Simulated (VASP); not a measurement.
# TaRu (Cmmm) in VASP: single point with PBEsol

Aim: the single point of TaRu with PBEsol.

Everything below comes from runs of VASP 6.6.1. Logs are shortened: lines on timing, memory, paths and dates and some standing lists are left out, and cuts for length are marked.

### 1 Starting point

The structure is orthorhombic, space group Cmmm (No. 65). Conventional cell: a = 3.308 Å, b = 4.683 Å, c = 4.162 Å, α = 90.00°, β = 90.00°, γ = 90.00°. Around Ta (site symmetry mmm) lie 4 Ru at 2.66 Å and 4 Ta at 2.87 Å. Ru (site symmetry mmm) is surrounded by 4 Ta at 2.66 Å and 4 Ru at 2.87 Å.

The cell comes from a database or a generator and needn't be the stable form of this composition.

### 2 Single point, PBEsol

The input, INCAR:

```
ALGO = Normal
EDIFF = 1E-7
ENCUT = 520
GGA = PS
ISIF = 2
ISMEAR = -1
LASPH = T
LCHARG = F
LREAL = F
LWAVE = F
NBANDS = 20
NELM = 100
PREC = Accurate
SIGMA = 0.1
```

The input, KPOINTS:

```
k-points
0
Gamma
  9 9 6
```

The input, POSCAR:

```
TaRu
1.0
    1.6541220000     -2.3416130000      0.0000000000
    1.6541220000      2.3416130000      0.0000000000
    0.0000000000      0.0000000000      4.1624230000
Ta Ru
1 1
Direct
    0.5000000000      0.5000000000      0.5000000000
    0.0000000000      0.0000000000      0.0000000000
```

Potentials or basis: VASP PAW PBE potentials, release 64 (Ta_pv, Ru_pv).

Command:

```sh
> cat potpaw_PBE.64/Ta_pv/POTCAR potpaw_PBE.64/Ru_pv/POTCAR > POTCAR
> mpirun -np 1 vasp_std > vasp.out
```

OUTCAR:

```text
EDIFF = 1E-7
   ENCUT = 520
   GGA = PS
   ISIF = 2
   ISMEAR = -1
   LASPH = T
   LREAL = F
   NELM = 100
   PREC = Accurate

 ion  position               nearest neighbor table
   1  0.500  0.500  0.500-   2 2.66   2 2.66   2 2.66   2 2.66   2 3.13   2 3.13   2 3.13   2 3.13

   2  0.000  0.000  0.000-   1 2.66   1 2.66   1 2.66   1 2.66   1 3.13   1 3.13   1 3.13   1 3.13

  LATTYP: Found a base centered orthorhombic cell.
 ALAT       =     3.3082440000
 B/A-ratio  =     1.4156229105
 C/A-ratio  =     1.2581970979

  Lattice vectors:

 A1 = (   1.6541220000,  -2.3416130000,   0.0000000000)
 A2 = (   1.6541220000,   2.3416130000,   0.0000000000)
 A3 = (   0.0000000000,   0.0000000000,   4.1624230000)

Analysis of symmetry for initial positions (statically):
=====================================================================
 Subroutine PRICEL returns:
 Original cell was already a primitive cell.

 Routine SETGRP: Setting up the symmetry group for a
 base centered orthorhombic supercell.

 Subroutine GETGRP returns: Found  8 space group operations
 (whereof  8 operations were pure point group operations)
 out of a pool of  8 trial point group operations.

The static configuration has the point symmetry D_2h.

Analysis of symmetry for dynamics (positions and initial velocities):
=====================================================================
 Subroutine PRICEL returns:
 Original cell was already a primitive cell.

 Routine SETGRP: Setting up the symmetry group for a
 base centered orthorhombic supercell.

 Subroutine GETGRP returns: Found  8 space group operations
 (whereof  8 operations were pure point group operations)
 out of a pool of  8 trial point group operations.

The dynamic configuration has the point symmetry D_2h.

 Subroutine INISYM returns: Found  8 space group operations
 (whereof  8 operations are pure point group operations),
 and found     1 'primitive' translations

----------------------------------------------------------------------------------------

                                     Primitive cell

  volume of cell :      32.2447

  direct lattice vectors                    reciprocal lattice vectors
     1.654122000 -2.341613000  0.000000000     0.302275165 -0.213528025  0.000000000
     1.654122000  2.341613000  0.000000000     0.302275165  0.213528025  0.000000000
     0.000000000  0.000000000  4.162423000     0.000000000  0.000000000  0.240244684

  length of vectors
     2.866927106  2.866927106  4.162423000     0.370087142  0.370087142  0.240244684

  position of ions in fractional coordinates (direct lattice)
     0.500000000  0.500000000  0.500000000
     0.000000000  0.000000000  0.000000000

  ion indices of the primitive-cell ions
   primitive index   ion index
                 1           1
                 2           2

----------------------------------------------------------------------------------------

 KPOINTS: k-points

Automatic generation of k-mesh.
 Grid dimensions read from file:
 generate k-points for:    9    9    6

 Generating k-lattice:

  Cartesian coordinates                     Fractional coordinates (reciprocal lattice)
     0.033586129 -0.023725336  0.000000000     0.111111111  0.000000000  0.000000000
     0.033586129  0.023725336  0.000000000     0.000000000  0.111111111  0.000000000
     0.000000000  0.000000000  0.040040781     0.000000000  0.000000000  0.166666667

  Length of vectors
     0.041120794  0.041120794  0.040040781

  Shift w.r.t. Gamma in fractional coordinates (k-lattice)
     0.000000000  0.000000000  0.000000000

 Subroutine IBZKPT returns following result:
 ===========================================

 Found    100 irreducible k-points:

 Following reciprocal coordinates:
            Coordinates               Weight
  0.000000  0.000000  0.000000      1.000000
  0.111111 -0.000000  0.000000      4.000000
  0.222222  0.000000  0.000000      4.000000
  0.333333  0.000000  0.000000      4.000000
  0.444444  0.000000  0.000000      4.000000
  0.111111  0.111111  0.000000      2.000000
[... 16 lines left out ...]
 -0.333333  0.333333  0.000000      2.000000
  0.444444  0.444444  0.000000      2.000000
 [... further k-points ...]
   k-points           NKPTS =    100   k-points in BZ     NKDIM =    100   number of bands    NBANDS=     20
   number of dos      NEDOS =    301   number of ions     NIONS =      2
   total plane-waves  NPLWV =  18432
   dimension x,y,z NGX =    24 NGY =   24 NGZ =   32
   dimension x,y,z NGXF=    48 NGYF=   48 NGZF=   64
   ions per type =               1   1
   NGX,Y,Z   is equivalent  to a cutoff of  13.92, 13.92, 12.78 a.u.
   NGXF,Y,Z  is equivalent  to a cutoff of  27.83, 27.83, 25.56 a.u.
 SYSTEM =  unknown system
   PREC   = accura    normal or accurate (medium, high low for compatibility)
   ISTART =      0    job   : 0-new  1-cont  2-samecut
   ICHARG =      2    charge: 1-file 2-atom 10-const
   ISPIN  =      1    spin polarized calculation?
   LNONCOLLINEAR =      F non collinear calculations
   LSORBIT =      F    spin-orbit coupling
   LASPH  =      T    aspherical Exc in radial PAW
   ENCUT  =  520.0 eV  38.22 Ry    6.18 a.u.   5.33  5.33  7.74*2*pi/ulx,y,z
   NELM   =    100;   NELMIN=  2; NELMDL= -5     # of ELM steps
   EDIFF  = 0.1E-06   stopping-criterion for ELM
   LREAL  =      F    real-space projection
   EDIFFG = 0.1E-05   stopping-criterion for IOM
   NSW    =      0    number of steps for IOM
   IBRION =     -1    ionic relax: 0-MD 1-quasi-New 2-CG
   NFREE  =      0    steps in history (QN), initial steepest desc. (CG)
   ISIF   =      2    stress and relaxation
   ISYM   =      2    0-nonsym 1-usesym 2-fastsym
   POTIM  = 0.5000    time-step for ionic-motion
   TEBEG  =    0.0;   TEEND  =   0.0 temperature during run
   PSTRESS=    0.0 pullay stress
   NELECT =      25.0000    total number of electrons
   NUPDOWN=      -1.0000    fix difference up-down
   EMIN   =  10.00;   EMAX   =-10.00  energy-range for DOS
   EFERMI =   0.00;   METHOD = LEGACY
   ISMEAR =    -1;   SIGMA  =   0.10  broadening in eV -4-tet -1-fermi 0-gaus
   EFERMI_NEDOS =   21; number of points for ismear=-14 and -15
   IALGO  =     38    algorithm
   IMIX   =      4    mixing-type and parameters
     AMIX     =   0.40;   BMIX     =  1.00
     AMIX_MAG =   1.60;   BMIX_MAG =  1.00
  volume/ion in A,a.u.               =      16.12       108.80
  Fermi-wavevector in a.u.,A,eV,Ry     =   1.503956  2.842065 30.774807  2.261884
  Thomas-Fermi vector in A             =   2.614999
   LORBIT       =      0    0 simple, 1 ext, 2 COOP (PROOUT), +10 PAW based schemes
   GGA     = PS    functional components
   LHFCALC =     F    Hartree Fock is set to
   AEXX    =    0.0000 exact exchange contribution
   IVDW    =     0    specifies the selected vdW correction
   LEPSILON=     F    determine dielectric tensor
   LRPA    =     F    only Hartree local field effects (RPA)
 non-spin polarized calculation
  energy-cutoff  :      520.00
  volume of cell :       32.24
 maximum number of plane-waves:       881
 NGX is ok and might be reduce to    24
   NGX = 11   NGY = 11   NGZ = 15

 number of electron      24.9999997 magnetization

 Free energy of the ion-electron system (eV)
  ---------------------------------------------------
  ext. energy  EPLUGINS =         0.00000000
  ---------------------------------------------------
  free energy    TOTEN  =       -22.95531388 eV

  energy without entropy =      -22.88682608  energy(sigma->0) =      -22.92106998

 E-fermi :   8.5498     XC(G=0): -13.2749

 val. band max:        8.5198888936   @ k =   0.3333   0.2222   0.1667
 cond. band min:       8.5578885354   @ k =   0.3333   0.3333   0.1667
 fundamental gap:      0.0379996419
 Fermi energy:         8.5498481841

 k-point     1 :       0.0000    0.0000    0.0000
  band No.  band energies     occupation
      1     -34.1850      2.00000
      2     -33.9765      2.00000
      3     -33.8063      2.00000
      4     -25.9123      2.00000
      5     -25.4803      2.00000
      6     -25.3384      2.00000
[... 12 lines left out ...]
     19      19.3594      0.00000
     20      19.8429      0.00000

 k-point     2 :       0.1111   -0.0000    0.0000
  band No.  band energies     occupation
      1     -34.1776      2.00000
      2     -33.9946      2.00000
      3     -33.8256      2.00000
      4     -25.9088      2.00000
      5     -25.5488      2.00000
      6     -25.3801      2.00000
[... 12 lines left out ...]
     19      19.3564      0.00000
     20      20.1273      0.00000

 k-point     3 :       0.2222    0.0000    0.0000
  band No.  band energies     occupation
      1     -34.1590      2.00000
      2     -34.0558      2.00000
      3     -33.8584      2.00000
      4     -25.9001      2.00000
      5     -25.7849      2.00000
      6     -25.4159      2.00000
[... 12 lines left out ...]
     19      18.5941      0.00000
     20      19.3702      0.00000

 k-point     4 :       0.3333    0.0000    0.0000
  band No.  band energies     occupation
      1     -34.1425      2.00000
      2     -34.1377      2.00000
      3     -33.8772      2.00000
      4     -26.0635      2.00000
      5     -25.8901      2.00000
      6     -25.4347      2.00000
[... 12 lines left out ...]
     19      19.3617      0.00000
     20      19.4973      0.00000

 k-point     5 :       0.4444    0.0000    0.0000
  band No.  band energies     occupation
      1     -34.2034      2.00000
      2     -34.1238      2.00000
      3     -33.8844      2.00000
      4     -26.2415      2.00000
      5     -25.8836      2.00000
      6     -25.4447      2.00000
[... 12 lines left out ...]
     19      19.3354      0.00000
     20      19.5638      0.00000
[... 353 lines left out ...]
      6     -25.8038      2.00000
[... 12 lines left out ...]
     19      18.0451      0.00000
     20      19.3638      0.00000

 k-point    22 :      -0.4444    0.3333    0.0000
  band No.  band energies     occupation
      1     -34.1539      2.00000
      2     -34.1181      2.00000
      3     -34.0880      2.00000
      4     -26.1988      2.00000
      5     -25.8287      2.00000
      6     -25.7917      2.00000
[... 12 lines left out ...]
     19      18.0055      0.00000
     20      19.1637      0.00000

 k-point    23 :      -0.3333    0.3333    0.0000
  band No.  band energies     occupation
      1     -34.1292      2.00000
      2     -34.0934      2.00000
      3     -34.0852      2.00000
      4     -26.0786      2.00000
      5     -25.8036      2.00000
      6     -25.7819      2.00000
[... 12 lines left out ...]
     19      18.5064      0.00000
     20      19.1762      0.00000

 k-point    24 :       0.4444    0.4444    0.0000
  band No.  band energies     occupation
      1     -34.1649      2.00000
      2     -34.1342      2.00000
      3     -34.1101      2.00000
      4     -26.2764      2.00000
      5     -25.8936      2.00000
      6     -25.7748      2.00000
[... 12 lines left out ...]
     19      18.3912      0.00000
     20      18.4188      0.00000

 [... further k-points ...]

------------------------ aborting loop because EDIFF is reached ----------------------------------------

  FORCE on cell =-STRESS in cart. coord.  units (eV):
  Direction    XX          YY          ZZ          XY          YZ          ZX
  --------------------------------------------------------------------------------------
  -------------------------------------------------------------------------------------
  Total       -1.4943052     -2.0969432     -1.5919278      0.0000000      0.0000000      0.0000000
  in kB      -74.2490713   -104.1929591    -79.0997448      0.0000000      0.0000000      0.0000000
  external PRESSURE =     -85.8472584 kB  Pullay stress =       0.0000000 kB

 VOLUME and BASIS-vectors are now :
 -----------------------------------------------------------------------------
  energy-cutoff  :      520.00
  volume of cell :       32.24
      direct lattice vectors                 reciprocal lattice vectors
     1.654122000 -2.341613000  0.000000000     0.302275165 -0.213528025  0.000000000
     1.654122000  2.341613000  0.000000000     0.302275165  0.213528025  0.000000000
     0.000000000  0.000000000  4.162423000     0.000000000  0.000000000  0.240244684

 POSITION                                       TOTAL-FORCE (eV/Angst)
 -----------------------------------------------------------------------------------
      1.65412      0.00000      2.08121        -0.000000     -0.000000      0.000000
      0.00000      0.00000      0.00000         0.000000      0.000000      0.000000
 -----------------------------------------------------------------------------------
    total drift:                                0.000000     -0.000000      0.000000

  FREE ENERGIE OF THE ION-ELECTRON SYSTEM (eV)
  ---------------------------------------------------
  free  energy   TOTEN  =       -22.9553138805 eV

  energy  without entropy=      -22.8868260799  energy(sigma->0) =      -22.92106998
```

Run time: 20 s. Hardware: 1 thread of Intel Xeon 6975P-C (Granite Rapids), shared host; peak memory 0.19 GiB.

Results:

* Free energy: -22.9553 eV
* Pressure: -8.6 GPa
* Band gap on the k mesh: none (metal or under the smearing width)

Caveat: the PAW data sets were made with another functional, which shifts forces and pressure a little. The run has no spin-orbit coupling, so splittings on Ta are missing.
